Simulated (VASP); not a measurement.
# CdAu: single point with r2SCAN

Crystal: CdAu.

```
Cd Au
1.0
     3.32000    0.00000    0.00000
     0.00000    3.32000    0.00000
     0.00000    0.00000    3.32000
Cd Au
1 1
Direct
  0.50000 0.50000 0.50000
  0.00000 0.00000 0.00000
```

```json
{"Program": "VASP 6.6.1", "Task": "single point", "Functional": "r2SCAN", "Potentials or basis": "VASP PAW PBE potentials, release 64 (Cd, Au)", "Cutoff": "520 eV", "k mesh": "6 × 6 × 6", "Occupations": "gaussian, width 0.1 eV", "Spin": "no spin polarisation"}
```

```
Pressure : 4.3 GPa
```

Levels at points of the mesh, in eV from the Fermi level:
```tsv
k point	band 9	band 10	band 11	band 12	band 13	band 14
(0.00, 0.00, 0.00)	-4.07	-4.07	-4.07	5.01	5.01	5.01
(0.50, 0.00, 0.00)	-5.07	-5.06	-4.30	-2.98	10.85	10.85
(0.50, 0.50, 0.00)	-4.27	-3.67	-1.78	-1.78	0.27	2.57
(0.50, 0.50, 0.50)	-3.63	-3.63	1.93	2.52	3.94	3.94
```

Run time: 24 s on 1 thread of Intel(R) Xeon(R) 6975P-C (Granite Rapids), with other jobs on the host, peak memory 0.17 GiB.

Caveat: the PAW data sets were made with another functional, which shifts forces and pressure a little; spin-orbit coupling is left out, which moves the levels of the heavy elements.
